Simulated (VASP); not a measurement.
## TlPb: relaxation of the atoms with PBE

TlPb, a slab with vacuum:

```
Tl Pb
1.0
     3.48635    0.00000    0.00000
    -1.74318    3.01927    0.00000
     0.00000    0.00000   23.71983
Tl Pb
2 2
Direct
  0.33333 0.66667 0.31619
  0.00000 0.00000 0.56127
  0.66667 0.33333 0.43873
  0.33333 0.66667 0.68381
```

The cell isn't the ideal one: the (0 0 1) slab of TlPb, cut from the database cell, not relaxed.

```json
{
  "Program": "VASP 6.6.1",
  "Task": "relaxation of the atoms",
  "Functional": "PBE",
  "Potentials or basis": "VASP PAW PBE potentials, release 64 (Tl_d, Pb_d)",
  "Cutoff": "520 eV",
  "k mesh": "9 × 9 × 1",
  "Occupations": "gaussian, width 0.05 eV",
  "Spin": "no spin polarisation",
  "Dipole correction": "yes",
  "Atoms held fixed (from 0)": "[0, 2]",
  "Further INCAR settings": "ALGO = Normal; EDIFF = 1e-06; IBRION = 2; EDIFFG = -0.005; NSW = 40"
}
```

* Energy gained by relaxing: 1.0 meV/atom
* Ionic steps: 9
* Band gap on the k mesh: none (metal or under the smearing width)

The path:
| step | energy change (eV) | largest force (eV/Å) | pressure (GPa) |
| --- | --- | --- | --- |
| 1 | 0.0000 | 0.1016 | -0.04 |
| 2 | -0.0009 | 0.0859 | -0.05 |
| 3 | -0.0028 | 0.0621 | -0.07 |
| 4 | -0.0033 | 0.0570 | -0.10 |
| 5 | -0.0036 | 0.0590 | -0.09 |
| 6 | -0.0036 | 0.0585 | -0.09 |
| 7 | -0.0038 | 0.0587 | -0.11 |
| 8 | -0.0041 | 0.0578 | -0.12 |
| 9 | -0.0042 | 0.0635 | -0.16 |

Final structure:
```xyz
4
Lattice="3.4864 0.0000 0.0000 -1.7432 3.0193 0.0000 0.0000 0.0000 23.7198" Properties=species:S:1:pos:R:3 pbc="T T T"
Tl    0.0000    2.0128    7.5000
Tl    0.0000    0.0000   13.3092
Pb    1.7432    1.0064   10.4066
Pb    0.0000    2.0128   16.3058
```

Levels at points of the mesh, in eV from the Fermi level:
```tsv
k point	band 25	band 26	band 27	band 28	band 29	band 30
(0.00, 0.00, 0.00)	-2.71	-0.90	1.52	3.31	3.66	5.14
```

Wall time 11 min on 1 thread of Intel(R) Xeon(R) Platinum 8259CL CPU @ 2.50GHz (Skylake/Cascade Lake), with other jobs on the host, peak memory 0.43 GiB.

The run has no spin-orbit coupling, so splittings on Pb, Tl are missing.
